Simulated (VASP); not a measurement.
# TaRu (P4/mmm) in VASP: a series of runs, part 2 of 2

VASP 6.6.1.

### 4 Single point, PBEsol

Input file INCAR:

```
PREC = Accurate
ENCUT = 520
EDIFF = 1E-7
ISMEAR = 0
SIGMA = 0.15
LREAL = F
LASPH = T
NELM = 60
ALGO = Fast
ISIF = 2
LWAVE = F
LCHARG = F
GGA = PS
NBANDS = 20
```

Input file KPOINTS:

```
regular mesh
0
Gamma
  18 18 16
```

Input file POSCAR:

```
TaRu
1.0
    3.0037494522      0.0000000000      0.0000000000
    0.0000000000      3.0037494522      0.0000000000
    0.0000000000      0.0000000000      3.5010456070
Ta Ru
1 1
Direct
    0.5000000000      0.5000000000      0.5000000000
    0.0000000000      0.0000000000      0.0000000000
```

Launch:

```bash
$ cat potpaw_PBE.64/Ta_pv/POTCAR potpaw_PBE.64/Ru_pv/POTCAR > POTCAR
$ mpirun -np 1 vasp_std > vasp.out
```

Wall time 2.7 min (1 thread of AMD EPYC 9R45 (Zen 5), shared host); peak memory 0.37 GiB.

It converged, with:

```yaml
Free_energy: -23.2827 eV
Pressure: -4.8 GPa
Band_gap_on_the_k_mesh: zero (an odd number of electrons rules out a gap without spin polarisation)
```

Stress tensor (GPa, compression positive):
```
-2.62  0.00  0.00
 0.00 -2.62  0.00
 0.00  0.00 -9.12
```

Levels at points of the mesh, in eV from the Fermi level:
| k point | band 9 | band 10 | band 11 | band 12 | band 13 | band 14 | band 15 | band 16 |
| --- | --- | --- | --- | --- | --- | --- | --- | --- |
| (0.00, 0.00, 0.00) | -5.37 | -2.18 | -2.18 | -0.98 | 0.24 | 2.05 | 4.55 | 4.68 |
| (0.50, 0.00, 0.00) | -3.32 | -2.57 | -1.83 | -1.68 | -0.97 | -0.86 | 0.78 | 2.15 |
| (0.50, 0.50, 0.00) | -4.59 | -4.59 | 0.68 | 1.62 | 1.82 | 1.82 | 3.60 | 4.82 |
| (0.00, 0.00, 0.50) | -3.75 | -2.49 | -1.47 | -1.47 | -0.43 | -0.21 | 1.26 | 1.26 |
| (0.50, 0.00, 0.50) | -3.02 | -3.01 | -1.06 | 0.66 | 0.74 | 0.81 | 0.99 | 4.31 |
| (0.50, 0.50, 0.50) | -3.18 | -3.18 | -2.30 | -2.30 | -0.33 | 0.70 | 3.50 | 5.65 |

Caveat: the stress differs along the axes, from -9 to -3 GPa; the PAW data sets were made with another functional, which shifts forces and pressure a little; spin-orbit coupling is left out, which moves the levels of the heavy elements.

### 5 Single point, PBEsol

Input file INCAR:

```
PREC = Accurate
ENCUT = 520
EDIFF = 1E-6
ISMEAR = 0
SIGMA = 0.15
LREAL = False
LASPH = True
NELM = 60
ALGO = Fast
ISIF = 2
LWAVE = False
LCHARG = False
GGA = PS
NBANDS = 20
```

KPOINTS is that of step 4.

Input file POSCAR:

```
TaRu
1.0
    3.2887445543      0.0000000000      0.0000000000
    0.0000000000      3.2887445543      0.0000000000
    0.0000000000      0.0000000000      2.9205516658
Ta Ru
1 1
Direct
    0.5000000000      0.5000000000      0.5000000000
    0.0000000000      0.0000000000      0.0000000000
```

Potentials or basis: VASP PAW PBE potentials, release 64 (Ta_pv, Ru_pv).

Launch:

```bash
$ cat potpaw_PBE.64/Ta_pv/POTCAR potpaw_PBE.64/Ru_pv/POTCAR > POTCAR
$ mpirun -np 1 vasp_std > vasp.out
```

OUTCAR:

```text
PREC = Accurate
   ENCUT = 520
   EDIFF = 1E-6
   ISMEAR = 0
   LREAL = False
   LASPH = True
   NELM = 60
   ISIF = 2
   GGA = PS

 ion  position               nearest neighbor table
   1  0.500  0.500  0.500-   2 2.75   2 2.75   2 2.75   2 2.75   2 2.75   2 2.75   2 2.75   2 2.75

   2  0.000  0.000  0.000-   1 2.75   1 2.75   1 2.75   1 2.75   1 2.75   1 2.75   1 2.75   1 2.75

  LATTYP: Found a simple tetragonal cell.
 ALAT       =     3.2887445543
 C/A-ratio  =     0.8880445464

  Lattice vectors:

 A1 = (   3.2887445543,   0.0000000000,   0.0000000000)
 A2 = (   0.0000000000,   3.2887445543,   0.0000000000)
 A3 = (   0.0000000000,   0.0000000000,   2.9205516658)

Analysis of symmetry for initial positions (statically):
=====================================================================
 Subroutine PRICEL returns:
 Original cell was already a primitive cell.

 Routine SETGRP: Setting up the symmetry group for a
 simple tetragonal supercell.

 Subroutine GETGRP returns: Found 16 space group operations
 (whereof 16 operations were pure point group operations)
 out of a pool of 16 trial point group operations.

The static configuration has the point symmetry D_4h.

Analysis of symmetry for dynamics (positions and initial velocities):
=====================================================================
 Subroutine PRICEL returns:
 Original cell was already a primitive cell.

 Routine SETGRP: Setting up the symmetry group for a
 simple tetragonal supercell.

 Subroutine GETGRP returns: Found 16 space group operations
 (whereof 16 operations were pure point group operations)
 out of a pool of 16 trial point group operations.

The dynamic configuration has the point symmetry D_4h.

 Subroutine INISYM returns: Found 16 space group operations
 (whereof 16 operations are pure point group operations),
 and found     1 'primitive' translations

----------------------------------------------------------------------------------------

                                     Primitive cell

  volume of cell :      31.5882

  direct lattice vectors                    reciprocal lattice vectors
     3.288744554  0.000000000  0.000000000     0.304067398  0.000000000  0.000000000
     0.000000000  3.288744554  0.000000000     0.000000000  0.304067398  0.000000000
     0.000000000  0.000000000  2.920551666     0.000000000  0.000000000  0.342401065

  length of vectors
     3.288744554  3.288744554  2.920551666     0.304067398  0.304067398  0.342401065

  position of ions in fractional coordinates (direct lattice)
     0.500000000  0.500000000  0.500000000
     0.000000000  0.000000000  0.000000000

  ion indices of the primitive-cell ions
   primitive index   ion index
                 1           1
                 2           2

----------------------------------------------------------------------------------------

 KPOINTS: regular mesh

Automatic generation of k-mesh.
 Grid dimensions read from file:
 generate k-points for:   18   18   16

 Generating k-lattice:

  Cartesian coordinates                     Fractional coordinates (reciprocal lattice)
     0.016892633  0.000000000  0.000000000     0.055555556  0.000000000  0.000000000
     0.000000000  0.016892633  0.000000000     0.000000000  0.055555556  0.000000000
     0.000000000  0.000000000  0.021400067     0.000000000  0.000000000  0.062500000

  Length of vectors
     0.016892633  0.016892633  0.021400067

  Shift w.r.t. Gamma in fractional coordinates (k-lattice)
     0.000000000  0.000000000  0.000000000

 Subroutine IBZKPT returns following result:
 ===========================================

 Found    495 irreducible k-points:

 Following reciprocal coordinates:
            Coordinates               Weight
  0.000000  0.000000  0.000000      1.000000
  0.055556  0.000000  0.000000      4.000000
  0.111111  0.000000  0.000000      4.000000
  0.166667  0.000000  0.000000      4.000000
  0.222222  0.000000  0.000000      4.000000
  0.277778  0.000000  0.000000      4.000000
[... 16 lines left out ...]
  0.277778  0.111111  0.000000      8.000000
  0.333333  0.111111  0.000000      8.000000
 [... further k-points ...]
   k-points           NKPTS =    495   k-points in BZ     NKDIM =    495   number of bands    NBANDS=     20
   number of dos      NEDOS =    301   number of ions     NIONS =      2
   total plane-waves  NPLWV =  13824
   dimension x,y,z NGX =    24 NGY =   24 NGZ =   24
   dimension x,y,z NGXF=    48 NGYF=   48 NGZF=   48
   ions per type =               1   1
   NGX,Y,Z   is equivalent  to a cutoff of  12.13, 12.13, 13.66 a.u.
   NGXF,Y,Z  is equivalent  to a cutoff of  24.26, 24.26, 27.32 a.u.
 SYSTEM =  unknown system
   PREC   = accura    normal or accurate (medium, high low for compatibility)
   ISTART =      0    job   : 0-new  1-cont  2-samecut
   ICHARG =      2    charge: 1-file 2-atom 10-const
   ISPIN  =      1    spin polarized calculation?
   LNONCOLLINEAR =      F non collinear calculations
   LSORBIT =      F    spin-orbit coupling
   LASPH  =      T    aspherical Exc in radial PAW
   ENCUT  =  520.0 eV  38.22 Ry    6.18 a.u.   6.11  6.11  5.43*2*pi/ulx,y,z
   NELM   =     60;   NELMIN=  2; NELMDL= -5     # of ELM steps
   EDIFF  = 0.1E-05   stopping-criterion for ELM
   LREAL  =      F    real-space projection
   EDIFFG = 0.1E-04   stopping-criterion for IOM
   NSW    =      0    number of steps for IOM
   IBRION =     -1    ionic relax: 0-MD 1-quasi-New 2-CG
   NFREE  =      0    steps in history (QN), initial steepest desc. (CG)
   ISIF   =      2    stress and relaxation
   ISYM   =      2    0-nonsym 1-usesym 2-fastsym
   POTIM  = 0.5000    time-step for ionic-motion
   TEBEG  =    0.0;   TEEND  =   0.0 temperature during run
   PSTRESS=    0.0 pullay stress
   NELECT =      25.0000    total number of electrons
   NUPDOWN=      -1.0000    fix difference up-down
   EMIN   =  10.00;   EMAX   =-10.00  energy-range for DOS
   EFERMI =   0.00;   METHOD = LEGACY
   ISMEAR =     0;   SIGMA  =   0.15  broadening in eV -4-tet -1-fermi 0-gaus
   EFERMI_NEDOS =   21; number of points for ismear=-14 and -15
   IALGO  =     68    algorithm
   IMIX   =      4    mixing-type and parameters
     AMIX     =   0.40;   BMIX     =  1.00
     AMIX_MAG =   1.60;   BMIX_MAG =  1.00
  volume/ion in A,a.u.               =      15.79       106.58
  Fermi-wavevector in a.u.,A,eV,Ry     =   1.514304  2.861620 31.199751  2.293117
  Thomas-Fermi vector in A             =   2.623980
   LORBIT       =      0    0 simple, 1 ext, 2 COOP (PROOUT), +10 PAW based schemes
   GGA     = PS    functional components
   LHFCALC =     F    Hartree Fock is set to
   AEXX    =    0.0000 exact exchange contribution
   IVDW    =     0    specifies the selected vdW correction
   LEPSILON=     F    determine dielectric tensor
   LRPA    =     F    only Hartree local field effects (RPA)
 non-spin polarized calculation
 RMM-DIIS sequential band-by-band and
 Gauss-broadening in eV      SIGMA  =   0.15
  energy-cutoff  :      520.00
  volume of cell :       31.59
 maximum number of plane-waves:       876
   NGX = 13   NGY = 13   NGZ = 11

 number of electron      25.0000009 magnetization

 Free energy of the ion-electron system (eV)
  ---------------------------------------------------
  ext. energy  EPLUGINS =         0.00000000
  ---------------------------------------------------
  free energy    TOTEN  =       -23.20304366 eV

  energy without entropy =      -23.17589760  energy(sigma->0) =      -23.18947063

 E-fermi :   9.1585     XC(G=0): -13.3969

 val. band max:        9.1558420242   @ k =   0.5000   0.1111   0.3750
 cond. band min:       9.1600942316   @ k =   0.3889   0.2778   0.1250
 fundamental gap:      0.0042522074
 Fermi energy:         9.1584922741

 k-point     1 :       0.0000    0.0000    0.0000
  band No.  band energies     occupation
      1     -33.7131      2.00000
      2     -33.7131      2.00000
      3     -33.5083      2.00000
      4     -25.5774      2.00000
      5     -25.5774      2.00000
      6     -25.3210      2.00000
[... 12 lines left out ...]
     19      16.4721      0.00000
     20      19.8911      0.00000
[... 507 lines left out ...]
 k-point    24 :       0.3333    0.1111    0.0000
  band No.  band energies     occupation
      1     -33.7595      2.00000
      2     -33.7093      2.00000
      3     -33.4988      2.00000
      4     -25.7628      2.00000
      5     -25.6100      2.00000
      6     -25.3205      2.00000
[... 12 lines left out ...]
     19      19.7516      0.00000
     20      21.1105      0.00000

 [... further k-points ...]

------------------------ aborting loop because EDIFF is reached ----------------------------------------

  FORCE on cell =-STRESS in cart. coord.  units (eV):
  Direction    XX          YY          ZZ          XY          YZ          ZX
  --------------------------------------------------------------------------------------
  -------------------------------------------------------------------------------------
  Total       -1.6841089     -1.6841089      0.7531633      0.0000000      0.0000000      0.0000000
  in kB      -85.4192146    -85.4192146     38.2009833      0.0000000      0.0000000      0.0000000
  external PRESSURE =     -44.2124820 kB  Pullay stress =       0.0000000 kB

 VOLUME and BASIS-vectors are now :
 -----------------------------------------------------------------------------
  energy-cutoff  :      520.00
  volume of cell :       31.59
      direct lattice vectors                 reciprocal lattice vectors
     3.288744554  0.000000000  0.000000000     0.304067398  0.000000000  0.000000000
     0.000000000  3.288744554  0.000000000     0.000000000  0.304067398  0.000000000
     0.000000000  0.000000000  2.920551666     0.000000000  0.000000000  0.342401065

 POSITION                                       TOTAL-FORCE (eV/Angst)
 -----------------------------------------------------------------------------------
      1.64437      1.64437      1.46028         0.000000      0.000000      0.000000
      0.00000      0.00000      0.00000         0.000000      0.000000      0.000000
 -----------------------------------------------------------------------------------
    total drift:                                0.000000      0.000000     -0.000000

  FREE ENERGIE OF THE ION-ELECTRON SYSTEM (eV)
  ---------------------------------------------------
  free  energy   TOTEN  =       -23.2030436625 eV

  energy  without entropy=      -23.1758975986  energy(sigma->0) =      -23.18947063
```

OSZICAR:

```text
N       E                     dE             d eps       ncg     rms          rms(c)
DAV:   1     0.226922730343E+03    0.22692E+03   -0.14130E+04 19808   0.129E+03
DAV:   2    -0.188367984293E+02   -0.24576E+03   -0.24039E+03 21488   0.397E+02
DAV:   3    -0.244315702379E+02   -0.55948E+01   -0.55295E+01 23328   0.613E+01
DAV:   4    -0.244732876202E+02   -0.41717E-01   -0.41650E-01 23332   0.535E+00
DAV:   5    -0.244739638561E+02   -0.67624E-03   -0.67591E-03 24340   0.595E-01    0.187E+01
RMM:   6    -0.234769361528E+02    0.99703E+00   -0.15207E+00 20592   0.973E+00    0.761E+00
RMM:   7    -0.234901442419E+02   -0.13208E-01   -0.74680E-01 21837   0.509E+00    0.519E+00
RMM:   8    -0.232073557002E+02    0.28279E+00   -0.40391E-01 21186   0.451E+00    0.721E-01
RMM:   9    -0.232030940389E+02    0.42617E-02   -0.18712E-02 23470   0.103E+00    0.226E-01
RMM:  10    -0.232029976001E+02    0.96439E-04   -0.27393E-03 25187   0.364E-01    0.909E-02
RMM:  11    -0.232030351759E+02   -0.37576E-04   -0.48880E-04 26254   0.152E-01    0.445E-02
RMM:  12    -0.232030439539E+02   -0.87780E-05   -0.99774E-05 27370   0.481E-02    0.172E-02
RMM:  13    -0.232030432067E+02    0.74723E-06   -0.17205E-05 23768   0.219E-02    0.383E-03
RMM:  14    -0.232030436625E+02   -0.45579E-06   -0.36665E-06 19516   0.931E-03
   1 F= -.23203044E+02 E0= -.23189471E+02  d E =-.271461E-01
```

stdout:

```text
POSCAR found type information on POSCAR TaRu
 POSCAR found :  2 types and       2 ions
 scaLAPACK will be used
 -----------------------------------------------------------------------------
|                                                                             |
|                                                                             |
|     You enforced a specific xc type in the INCAR file but a different       |
|     I HOPE YOU KNOW WHAT YOU ARE DOING!                                     |
|                                                                             |
 -----------------------------------------------------------------------------

 LDA part: xc-table for (Slater+PW92), standard interpolation
 POSCAR, INCAR and KPOINTS ok, starting setup
 FFT: planning ... GRIDC
 FFT: planning ... GRID_SOFT
 FFT: planning ... GRID
 WAVECAR not read
 entering main loop
```

Wall time 91 s (1 thread of Intel Xeon 6975P-C (Granite Rapids), shared host); peak memory 0.4 GiB.

Results:

```yaml
Free_energy: -23.2030 eV
Pressure: -4.4 GPa
Band_gap_on_the_k_mesh: zero (an odd number of electrons rules out a gap without spin polarisation)
```

Stress tensor (GPa, compression positive):
```
-8.54  0.00  0.00
 0.00 -8.54  0.00
 0.00  0.00  3.82
```

Levels at points of the mesh, in eV from the Fermi level:
| k point | band 9 | band 10 | band 11 | band 12 | band 13 | band 14 | band 15 | band 16 |
| --- | --- | --- | --- | --- | --- | --- | --- | --- |
| (0.00, 0.00, 0.00) | -5.56 | -2.82 | -1.58 | -1.58 | 0.28 | 2.02 | 4.47 | 4.47 |
| (0.50, 0.00, 0.00) | -3.76 | -2.39 | -2.27 | -1.46 | -0.79 | -0.09 | 0.50 | 1.37 |
| (0.50, 0.50, 0.00) | -2.83 | -2.83 | -0.60 | -0.47 | 0.24 | 0.24 | 0.57 | 3.67 |
| (0.00, 0.00, 0.50) | -3.40 | -2.48 | -2.48 | -1.73 | -1.38 | -0.53 | -0.53 | 2.15 |
| (0.50, 0.00, 0.50) | -4.22 | -4.20 | -0.31 | 1.19 | 1.27 | 1.42 | 2.27 | 4.28 |
| (0.50, 0.50, 0.50) | -3.15 | -3.03 | -3.03 | -2.16 | -0.29 | 0.34 | 4.05 | 4.69 |

Caveat: the stress differs along the axes, from -9 to 4 GPa; the PAW data sets were made with another functional, which shifts forces and pressure a little; spin-orbit coupling is left out, which moves the levels of the heavy elements.

### 6 Single point, PBEsol

Input file INCAR:

```
PREC     = Accurate       # precision mode
ENCUT    = 520            # plane-wave cutoff, eV
EDIFF    = 1E-6           # SCF threshold, eV
ISMEAR   = 0              # smearing method
SIGMA    = 0.15           # smearing width, eV
LREAL    = False          # projectors in reciprocal space
LASPH    = True           # aspherical terms in the spheres
NELM     = 100            # most SCF steps
ALGO     = Fast           # electronic algorithm
ISIF     = 2              # what is computed and relaxed
LWAVE    = False          # write WAVECAR
LCHARG   = False          # write CHGCAR
GGA      = PS             # functional
NBANDS   = 20             # bands
```

Input file KPOINTS:

```
Automatic mesh
0
Gamma
  18 18 16
```

Input file POSCAR:

```
TaRu
1.0
    2.7973427786      0.0000000000      0.0000000000
    0.0000000000      2.7973427786      0.0000000000
    0.0000000000      0.0000000000      4.0367681230
Ta Ru
1 1
Direct
    0.5000000000      0.5000000000      0.5000000000
    0.0000000000      0.0000000000      0.0000000000
```

Potentials or basis: VASP PAW PBE potentials, release 64 (Ta_pv, Ru_pv).

Launch:

```bash
$ cat potpaw_PBE.64/Ta_pv/POTCAR potpaw_PBE.64/Ru_pv/POTCAR > POTCAR
$ mpirun -np 1 vasp_std > vasp.out
```

Run time: 2.2 min. Hardware: 1 thread of Intel Xeon 6975P-C (Granite Rapids), shared host; peak memory 0.41 GiB.

The run converged. Its results:

- Free energy: -22.8789 eV
- Pressure: -5.1 GPa
- Band gap on the k mesh: zero (an odd number of electrons rules out a gap without spin polarisation)

Stress tensor (GPa, compression positive):
```
  0.65   0.00   0.00
  0.00   0.65   0.00
  0.00   0.00 -16.74
```

Levels at points of the mesh, in eV from the Fermi level:
```tsv
k point	band 11	band 12	band 13	band 14	band 15	band 16
(0.00, 0.00, 0.00)	-1.19	-0.91	0.74	1.58	3.33	5.41
(0.50, 0.00, 0.00)	-1.64	-1.10	-0.79	-0.03	2.03	3.91
(0.50, 0.50, 0.00)	2.18	2.53	3.73	3.73	4.57	4.57
(0.00, 0.00, 0.50)	-1.28	-0.34	-0.34	0.78	0.87	3.00
(0.50, 0.00, 0.50)	-1.16	-0.43	1.05	1.26	2.53	3.98
(0.50, 0.50, 0.50)	-1.46	-1.46	-0.44	2.18	2.70	8.04
```

Caveat: the stress differs along the axes, from -17 to 1 GPa; the PAW data sets were made with another functional, which shifts forces and pressure a little; spin-orbit coupling is left out, which moves the levels of the heavy elements.

### 7 The runs side by side

```csv
cell,further INCAR settings,gap on the mesh (eV),pressure (GPa)
"a = 2.873, b = 2.873, c = 3.827 Å, 2 atoms",ALGO = Fast; EDIFF = 1e-06; NBANDS = 20,none,-4.7
"a = 2.958, b = 2.958, c = 3.611 Å, 2 atoms",ALGO = Fast; EDIFF = 1e-06; NBANDS = 20,none,-4.7
"a = 3.004, b = 3.004, c = 3.501 Å, 2 atoms",ALGO = Fast; EDIFF = 1e-07; NBANDS = 20,none,-4.8
"a = 3.289, b = 3.289, c = 2.921 Å, 2 atoms",ALGO = Fast; EDIFF = 1e-06; NBANDS = 20,none,-4.4
"a = 2.797, b = 2.797, c = 4.037 Å, 2 atoms",ALGO = Fast; EDIFF = 1e-06; NBANDS = 20,none,-5.1
```

Alike in all rows: task single point; level PBEsol; potentials or basis VASP PAW PBE potentials, release 64 (Ta_pv, Ru_pv); no spin polarisation; k mesh 18 × 18 × 16; cutoff (eV) 520; smearing gaussian 0.15 eV.

Caveats: the PAW data sets were made with another functional, which shifts forces and pressure a little; spin-orbit coupling is left out, which moves the levels of the heavy elements; the stress differs along the axes, from -15 to 0 GPa (at least some runs); the stress differs along the axes, from -14 to -0 GPa (at least some runs); the stress differs along the axes, from -9 to -3 GPa (at least some runs); the stress differs along the axes, from -9 to 4 GPa (at least some runs); the stress differs along the axes, from -17 to 1 GPa (at least some runs).

Total energies depend on the potentials used, so only differences within one code and one set of settings carry meaning.
